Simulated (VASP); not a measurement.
Write the native input for VASP 6.6.1 that does the following.

| Item | Value |
| --- | --- |
| Task | single point |
| Functional | PBE |
| Potentials or basis | VASP PAW PBE potentials, release 64 (Ca_sv, Pb_d, O) |
| Cutoff | 520 eV |
| k mesh | 8 × 8 × 8 |
| Occupations | gaussian, width 0.1 eV |
| Spin | no spin polarisation |
| Dipole correction | no |
| Further INCAR settings | ALGO = Fast; EDIFF = 1e-07; NBANDS = 33 |

The structure of Ca3PbO lies in POSCAR:

```
Ca3PbO
1.0
    4.8729514811      0.0000000000      0.0000000000
    0.0000000000      4.8729514811      0.0000000000
    0.0000000000      0.0000000000      4.8729514811
Ca Pb O
3 1 1
Direct
    0.0000000000      0.5000000000      0.5000000000
    0.5000000000      0.0000000000      0.5000000000
    0.5000000000      0.5000000000      0.0000000000
    0.0000000000      0.0000000000      0.0000000000
    0.5000000000      0.5000000000      0.5000000000
```

The input as run:

INCAR

```
SYSTEM = Ca3PbO
ALGO = Fast
EDIFF = 1E-7
ENCUT = 520
GGA = PE
ISIF = 2
ISMEAR = 0
LASPH = .True.
LCHARG = .True.
LELF = .True.
LREAL = .False.
LVHAR = .True.
LWAVE = .False.
NBANDS = 33
NELM = 80
PREC = Accurate
SIGMA = 0.1
```

KPOINTS

```
k-points
0
Gamma
  8 8 8
  0 0 0
```

Potentials or basis: VASP PAW PBE potentials, release 64 (Ca_sv, Pb_d, O).

Run with:

```bash
$ cat potpaw_PBE.64/Ca_sv/POTCAR potpaw_PBE.64/Pb_d/POTCAR potpaw_PBE.64/O/POTCAR > POTCAR
$ mpirun -np 1 vasp_std > vasp.out
```

It gave:

The pressure is 0.2 GPa and the band gap on the k mesh is none (metal or under the smearing width).

It took 3.7 min on 1 thread of Intel(R) Xeon(R) Platinum 8488C (Sapphire Rapids), on a shared host, peak memory 0.29 GiB.
